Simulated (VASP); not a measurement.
# SiTe2 (P-3m1) in VASP: a series of runs

Aim: see how the results for SiTe2 move with the level of theory and the settings. Levels: PBE0, r2SCANh. Tasks: single point.

Program: VASP 6.6.1. These are calculated values, not measurements. Logs are shortened: lines on timing, memory, paths and dates and some standing lists are left out, and cuts for length are marked.

## (1) The cell of the first run

Symmetry: P-3m1, No. 164, trigonal system. The conventional cell has a = 3.800 Å, b = 3.800 Å, c = 7.079 Å, α = 90.00°, β = 90.00°, γ = 120.00°. Within 3.6 Å of Si (site symmetry -3m) lie 6 Te at 2.72 Å. Te (site symmetry 3m) has 3 Si at 2.72 Å within 3.6 Å.

## (2) Single point, PBE0

POSCAR

```
SiTe2
1.0
    3.8004700000      0.0000000000      0.0000000000
   -1.9002350000      3.2913040000      0.0000000000
    0.0000000000      0.0000000000      7.0790860000
Si Te
1 2
Direct
    0.0000000000      0.0000000000      0.0000000000
    0.3333333333      0.6666666667      0.7734080000
    0.6666666667      0.3333333333      0.2265920000
```

INCAR.step1

```
SYSTEM = SiTe2
ALGO = Normal
EDIFF = 1E-5
ENCUT = 400
GGA = PE
GGA_COMPAT = .FALSE.
ISIF = 2
ISMEAR = 0
LASPH = .TRUE.
LCHARG = .FALSE.
LREAL = .FALSE.
LWAVE = .TRUE.
NBANDS = 15
NELM = 120
PREC = Accurate
SIGMA = 0.01
```

INCAR.step2

```
SYSTEM = SiTe2
AEXX = 0.25
ALGO = Normal
EDIFF = 1E-6
ENCUT = 400
GGA = PE
GGA_COMPAT = .FALSE.
ISIF = 2
ISMEAR = 0
ISTART = 1
LASPH = .TRUE.
LCHARG = .FALSE.
LHFCALC = .TRUE.
LREAL = .FALSE.
LWAVE = .FALSE.
NBANDS = 15
NELM = 120
PREC = Accurate
PRECFOCK = Normal
SIGMA = 0.01
```

KPOINTS

```
k-points
0
G
  3 3 2
  0 0 0
```

Potentials or basis: VASP PAW PBE potentials, release 64 (Si, Te).

The run is started by

```bash
cat potpaw_PBE.64/Si/POTCAR potpaw_PBE.64/Te/POTCAR > POTCAR
cp INCAR.step1 INCAR
mpirun -np 1 vasp_std > vasp.out
cp INCAR.step2 INCAR
mpirun -np 1 vasp_std > vasp.out
```

OUTCAR:

```text
SYSTEM = SiTe2
   AEXX = 0.25
   EDIFF = 1E-6
   ENCUT = 400
   GGA = PE
   ISIF = 2
   ISMEAR = 0
   ISTART = 1
   LASPH = .TRUE.
   LHFCALC = .TRUE.
   LREAL = .FALSE.
   NELM = 120
   PREC = Accurate
   PRECFOCK = Normal

 ion  position               nearest neighbor table
   1  0.000  0.000  0.000-   2 2.72   3 2.72   3 2.72   2 2.72   3 2.72   2 2.72
   2  0.333  0.667  0.773-   1 2.72   1 2.72   1 2.72
   3  0.667  0.333  0.227-   1 2.72   1 2.72   1 2.72

  LATTYP: Found a hexagonal cell.
 ALAT       =     3.8004700000
 C/A-ratio  =     1.8626869835

  Lattice vectors:

 A1 = (   3.8004700000,   0.0000000000,   0.0000000000)
 A2 = (  -1.9002350000,   3.2913040000,   0.0000000000)
 A3 = (   0.0000000000,   0.0000000000,   7.0790860000)

Analysis of symmetry for initial positions (statically):
=====================================================================
 Subroutine PRICEL returns:
 Original cell was already a primitive cell.

 Routine SETGRP: Setting up the symmetry group for a
 hexagonal supercell.

 Subroutine GETGRP returns: Found 12 space group operations
 (whereof 12 operations were pure point group operations)
 out of a pool of 24 trial point group operations.

The static configuration has the point symmetry D_3d.

Analysis of symmetry for dynamics (positions and initial velocities):
=====================================================================
 Subroutine PRICEL returns:
 Original cell was already a primitive cell.

 Routine SETGRP: Setting up the symmetry group for a
 hexagonal supercell.

 Subroutine GETGRP returns: Found 12 space group operations
 (whereof 12 operations were pure point group operations)
 out of a pool of 24 trial point group operations.

The dynamic configuration has the point symmetry D_3d.

 Subroutine INISYM returns: Found 12 space group operations
 (whereof 12 operations are pure point group operations),
 and found     1 'primitive' translations

----------------------------------------------------------------------------------------

                                     Primitive cell

  volume of cell :      88.5488

  direct lattice vectors                    reciprocal lattice vectors
     3.800470000  0.000000000  0.000000000     0.263125350  0.151915472  0.000000000
    -1.900235000  3.291304000  0.000000000     0.000000000  0.303830944  0.000000000
     0.000000000  0.000000000  7.079086000     0.000000000  0.000000000  0.141261174

  length of vectors
     3.800470000  3.800470376  7.079086000     0.303830974  0.303830944  0.141261174

  position of ions in fractional coordinates (direct lattice)
     0.000000000  0.000000000  0.000000000
     0.333333333  0.666666667  0.773408000
     0.666666667  0.333333333  0.226592000

  ion indices of the primitive-cell ions
   primitive index   ion index
                 1           1
                 2           2
                 3           3

----------------------------------------------------------------------------------------

 KPOINTS: k-points

Automatic generation of k-mesh.
 Grid dimensions read from file:
 generate k-points for:    3    3    2

 Generating k-lattice:

  Cartesian coordinates                     Fractional coordinates (reciprocal lattice)
     0.087708450  0.050638491  0.000000000     0.333333333  0.000000000  0.000000000
     0.000000000  0.101276981  0.000000000     0.000000000  0.333333333  0.000000000
     0.000000000  0.000000000  0.070630587     0.000000000  0.000000000  0.500000000

  Length of vectors
     0.101276991  0.101276981  0.070630587

  Shift w.r.t. Gamma in fractional coordinates (k-lattice)
     0.000000000  0.000000000  0.000000000

 Subroutine IBZKPT returns following result:
 ===========================================

 Found      6 irreducible k-points:

 Following reciprocal coordinates:
            Coordinates               Weight
  0.000000  0.000000  0.000000      1.000000
  0.333333 -0.000000  0.000000      6.000000
  0.333333  0.333333  0.000000      2.000000
  0.000000  0.000000  0.500000      1.000000
  0.333333 -0.000000  0.500000      6.000000
  0.333333  0.333333  0.500000      2.000000
   k-points           NKPTS =      6   k-points in BZ     NKDIM =     18   number of bands    NBANDS=     15
   number of dos      NEDOS =    301   number of ions     NIONS =      3
   total plane-waves  NPLWV =  37632
   dimension x,y,z NGX =    28 NGY =   28 NGZ =   48
   dimension x,y,z NGXF=    56 NGYF=   56 NGZF=   96
   ions per type =               1   2
   NGX,Y,Z   is equivalent  to a cutoff of  12.25, 12.25, 11.27 a.u.
   NGXF,Y,Z  is equivalent  to a cutoff of  24.50, 24.50, 22.54 a.u.
 SYSTEM =  SiTe2
   PREC   = accura    normal or accurate (medium, high low for compatibility)
   ISTART =      1    job   : 0-new  1-cont  2-samecut
   ICHARG =      0    charge: 1-file 2-atom 10-const
   ISPIN  =      1    spin polarized calculation?
   LNONCOLLINEAR =      F non collinear calculations
   LSORBIT =      F    spin-orbit coupling
   LASPH  =      T    aspherical Exc in radial PAW
   ENCUT  =  400.0 eV  29.40 Ry    5.42 a.u.   6.20  6.20 11.54*2*pi/ulx,y,z
   NELM   =    120;   NELMIN=  2; NELMDL=  0     # of ELM steps
   EDIFF  = 0.1E-05   stopping-criterion for ELM
   LREAL  =      F    real-space projection
   EDIFFG = 0.1E-04   stopping-criterion for IOM
   NSW    =      0    number of steps for IOM
   IBRION =     -1    ionic relax: 0-MD 1-quasi-New 2-CG
   NFREE  =      0    steps in history (QN), initial steepest desc. (CG)
   ISIF   =      2    stress and relaxation
   ISYM   =      3    0-nonsym 1-usesym 2-fastsym
   POTIM  = 0.5000    time-step for ionic-motion
   TEBEG  =    0.0;   TEEND  =   0.0 temperature during run
   PSTRESS=    0.0 pullay stress
   NELECT =      16.0000    total number of electrons
   NUPDOWN=      -1.0000    fix difference up-down
   EMIN   =  10.00;   EMAX   =-10.00  energy-range for DOS
   EFERMI =   0.00;   METHOD = LEGACY
   ISMEAR =     0;   SIGMA  =   0.01  broadening in eV -4-tet -1-fermi 0-gaus
   EFERMI_NEDOS =   21; number of points for ismear=-14 and -15
   IALGO  =     38    algorithm
   IMIX   =      1    mixing-type and parameters
     AMIX     =   0.40;   BMIX     =  1.00
     AMIX_MAG =   1.60;   BMIX_MAG =  1.00
  volume/ion in A,a.u.               =      29.52       199.19
  Fermi-wavevector in a.u.,A,eV,Ry     =   0.925523  1.748985 11.654659  0.856593
  Thomas-Fermi vector in A             =   2.051387
   LORBIT       =      0    0 simple, 1 ext, 2 COOP (PROOUT), +10 PAW based schemes
   GGA     = PE    functional components
   LHFCALC =     T    Hartree Fock is set to
   PRECFOCK=normal    Normal, Fast or Accurate (Low or Medium for compatibility)
   ENCUT4O =  -1.0   cutoff for four orbital integrals eV
   NKREDX  =     1    reduce k-point grid by
   NKREDY  =     1    reduce k-point grid by
   NKREDZ  =     1    reduce k-point grid by
   AEXX    =    0.2500 exact exchange contribution
   HFSCREEN=    0.0000 screening length (either q_TF or 0.3 A-1)
   HFSCREENC=   0.0000 screening length for correlation (either q_TF or 0.3 A-1)
   ENCUTFOCK=  -1.0 apply spherical cutoff to Coloumb kernel
   IVDW    =     0    specifies the selected vdW correction
   LEPSILON=     F    determine dielectric tensor
   LRPA    =     F    only Hartree local field effects (RPA)
 non-spin polarized calculation
 Gauss-broadening in eV      SIGMA  =   0.01
  energy-cutoff  :      400.00
  volume of cell :       88.55
 maximum number of plane-waves:      1644
 NGX is ok and might be reduce to    28
  NGX = 20; NGY = 20; NGZ = 36

 number of electron      16.0000001 magnetization

 Free energy of the ion-electron system (eV)
  ---------------------------------------------------
  ext. energy  EPLUGINS =         0.00000000
  ---------------------------------------------------
  free energy    TOTEN  =       -14.95656218 eV

  energy without entropy =      -14.95656218  energy(sigma->0) =      -14.95656218

 E-fermi :   4.8141     XC(G=0):  -7.0942

 val. band max:        4.7613393918   @ k =   0.0000   0.0000   0.5000
 cond. band min:       6.1539711568   @ k =   0.3333  -0.0000   0.5000
 fundamental gap:      1.3926317650
 Fermi energy:         4.8141241190

 k-point     1 :       0.0000    0.0000    0.0000
  band No.  band energies     occupation
      1      -9.9574      2.00000
      2      -7.6931      2.00000
      3      -2.2506      2.00000
      4       3.7218      2.00000
      5       3.9964      2.00000
      6       3.9964      2.00000
      7       4.7067      2.00000
      8       4.7067      2.00000
      9       7.1339      0.00000
     10       9.4468      0.00000
     11       9.6083      0.00000
     12       9.6083      0.00000
     13      11.1505      0.00000
     14      13.0629      0.00000
     15      13.0629      0.00000

 k-point     2 :       0.3333   -0.0000    0.0000
  band No.  band energies     occupation
      1      -8.5380      2.00000
      2      -6.8712      2.00000
      3      -2.7785      2.00000
      4      -0.3334      2.00000
      5       1.1318      2.00000
      6       1.9419      2.00000
      7       3.7892      2.00000
      8       4.5601      2.00000
      9       6.2726      0.00000
     10       9.5235      0.00000
     11      10.3371      0.00000
     12      10.5581      0.00000
     13      11.3380      0.00000
     14      13.6761      0.00000
     15      14.9314      0.00000
[... 41 lines left out ...]
      3      -2.7367      2.00000
      4      -0.2773      2.00000
      5       1.7108      2.00000
      6       1.9940      2.00000
      7       3.0705      2.00000
      8       4.3982      2.00000
      9       6.1540      0.00000
     10       9.7068      0.00000
     11       9.9559      0.00000
     12      10.9613      0.00000
     13      11.3548      0.00000
     14      14.2433      0.00000
     15      14.8800      0.00000

 k-point     6 :       0.3333    0.3333    0.5000
  band No.  band energies     occupation
      1      -6.7400      2.00000
      2      -6.7400      2.00000
      3      -4.2776      2.00000
      4      -0.2597      2.00000
      5      -0.2597      2.00000
      6      -0.0073      2.00000
      7       3.6939      2.00000
      8       3.6939      2.00000
      9       7.1933      0.00000
     10       9.6550      0.00000
     11       9.6550      0.00000
     12      10.2661      0.00000
     13      13.5787      0.00000
     14      13.5787      0.00000
     15      14.1863      0.00000

------------------------ aborting loop because EDIFF is reached ----------------------------------------

  FORCE on cell =-STRESS in cart. coord.  units (eV):
  Direction    XX          YY          ZZ          XY          YZ          ZX
  --------------------------------------------------------------------------------------
  -------------------------------------------------------------------------------------
  Total        1.4077799      1.4077803     -3.0277634      0.0000000      0.0000000     -0.0000000
  in kB       25.4719888     25.4719955    -54.7835309      0.0000000      0.0000000     -0.0000000
  external PRESSURE =      -1.2798489 kB  Pullay stress =       0.0000000 kB

 VOLUME and BASIS-vectors are now :
 -----------------------------------------------------------------------------
  energy-cutoff  :      400.00
  volume of cell :       88.55
      direct lattice vectors                 reciprocal lattice vectors
     3.800470000  0.000000000  0.000000000     0.263125350  0.151915472  0.000000000
    -1.900235000  3.291304000  0.000000000     0.000000000  0.303830944  0.000000000
     0.000000000  0.000000000  7.079086000     0.000000000  0.000000000  0.141261174

 POSITION                                       TOTAL-FORCE (eV/Angst)
 -----------------------------------------------------------------------------------
      0.00000      0.00000      0.00000         0.000000      0.000000      0.000000
     -0.00000      2.19420      5.47502        -0.000000      0.000000      0.834289
      1.90024      1.09710      1.60406         0.000000     -0.000000     -0.834289
 -----------------------------------------------------------------------------------
    total drift:                               -0.000000     -0.000000     -0.000000

  FREE ENERGIE OF THE ION-ELECTRON SYSTEM (eV)
  ---------------------------------------------------
  free  energy   TOTEN  =       -14.9565621814 eV

  energy  without entropy=      -14.9565621814  energy(sigma->0) =      -14.95656218
```

Run time: 3.2 min. Hardware: 1 thread of Intel Xeon 8259CL, shared host; peak memory 0.19 GiB.

Results:

* Free energy: -14.9566 eV
* Pressure: -0.1 GPa
* Largest force: 0.834 eV/Å
* Band gap on the k mesh: 1.39 eV (least direct gap 1.71 eV)

Forces on the atoms (eV/Å):
```
Si   0.000  0.000  0.000
Te   0.000  0.000  0.834
Te   0.000  0.000 -0.834
```

Caveat: the k points lie up to 0.64 Å⁻¹ apart; the PAW data sets were made with another functional, which shifts forces and pressure a little; spin-orbit coupling is left out, which moves the levels of the heavy elements; an odd mesh through Γ misses points on the zone boundary, where band edges can lie; this functional lacks dispersion, which binds the layers, so the pressure and a relaxed spacing across them are unreliable.

## (3) Single point, r2SCANh

POSCAR is that of step 2.

INCAR.step1

```
PREC = Accurate ; ENCUT = 440
EDIFF = 1E-5 ; ISMEAR = 0
SIGMA = 0.01 ; LREAL = False
LASPH = True ; NELM = 120
ALGO = Normal ; ISIF = 2
LWAVE = True ; LCHARG = False
GGA = PE ; NBANDS = 15
GGA_COMPAT = False
```

INCAR.step2

```
PREC = Accurate ; ENCUT = 440
EDIFF = 1E-6 ; ISMEAR = 0
SIGMA = 0.01 ; LREAL = False
LASPH = True ; NELM = 120
ALGO = Normal ; ISIF = 2
LWAVE = False ; LCHARG = False
METAGGA = R2SCAN ; LHFCALC = True
AEXX = 0.1 ; LMIXTAU = True
PRECFOCK = Normal ; ISTART = 1
NBANDS = 15 ; GGA_COMPAT = False
```

KPOINTS

```
regular mesh
0
Gamma
  3 3 2
```

Potentials or basis: VASP PAW PBE potentials, release 64 (Si, Te).

The run is started by

```bash
cat potpaw_PBE.64/Si/POTCAR potpaw_PBE.64/Te/POTCAR > POTCAR
cp INCAR.step1 INCAR
mpirun -np 1 vasp_std > vasp.out
cp INCAR.step2 INCAR
mpirun -np 1 vasp_std > vasp.out
```

It took 4.1 min on 1 thread of Intel Xeon 8259CL, shared host; peak memory 0.2 GiB.

Results (log left out):

* Free energy: -55.6112 eV
* Pressure: 0.8 GPa
* Largest force: 0.670 eV/Å
* Band gap on the k mesh: 0.79 eV (least direct gap 1.10 eV)

Forces in eV/Å, atoms in the order of the input:
```
Si   0.000  0.000  0.000
Te   0.000  0.000  0.670
Te   0.000  0.000 -0.670
```

Stress tensor (GPa, compression positive):
```
 3.58  0.00  0.00
 0.00  3.58  0.00
 0.00  0.00 -4.63
```

Levels at points of the mesh, in eV from the valence-band top:
| k point | band 5 | band 6 | band 7 | band 8 | band 9 | band 10 | band 11 | band 12 |
| --- | --- | --- | --- | --- | --- | --- | --- | --- |
| (0.00, 0.00, 0.00) | -0.72 | -0.72 | -0.06 | -0.06 | 1.86 | 4.11 | 4.11 | 4.15 |
| (0.00, 0.00, 0.50) | -0.74 | -0.74 | 0.00 | 0.00 | 2.66 | 3.97 | 3.97 | 3.99 |

Caveat: the k points lie up to 0.64 Å⁻¹ apart; the PAW data sets were made with another functional, which shifts forces and pressure a little; spin-orbit coupling is left out, which moves the levels of the heavy elements; an odd mesh through Γ misses points on the zone boundary, where band edges can lie.
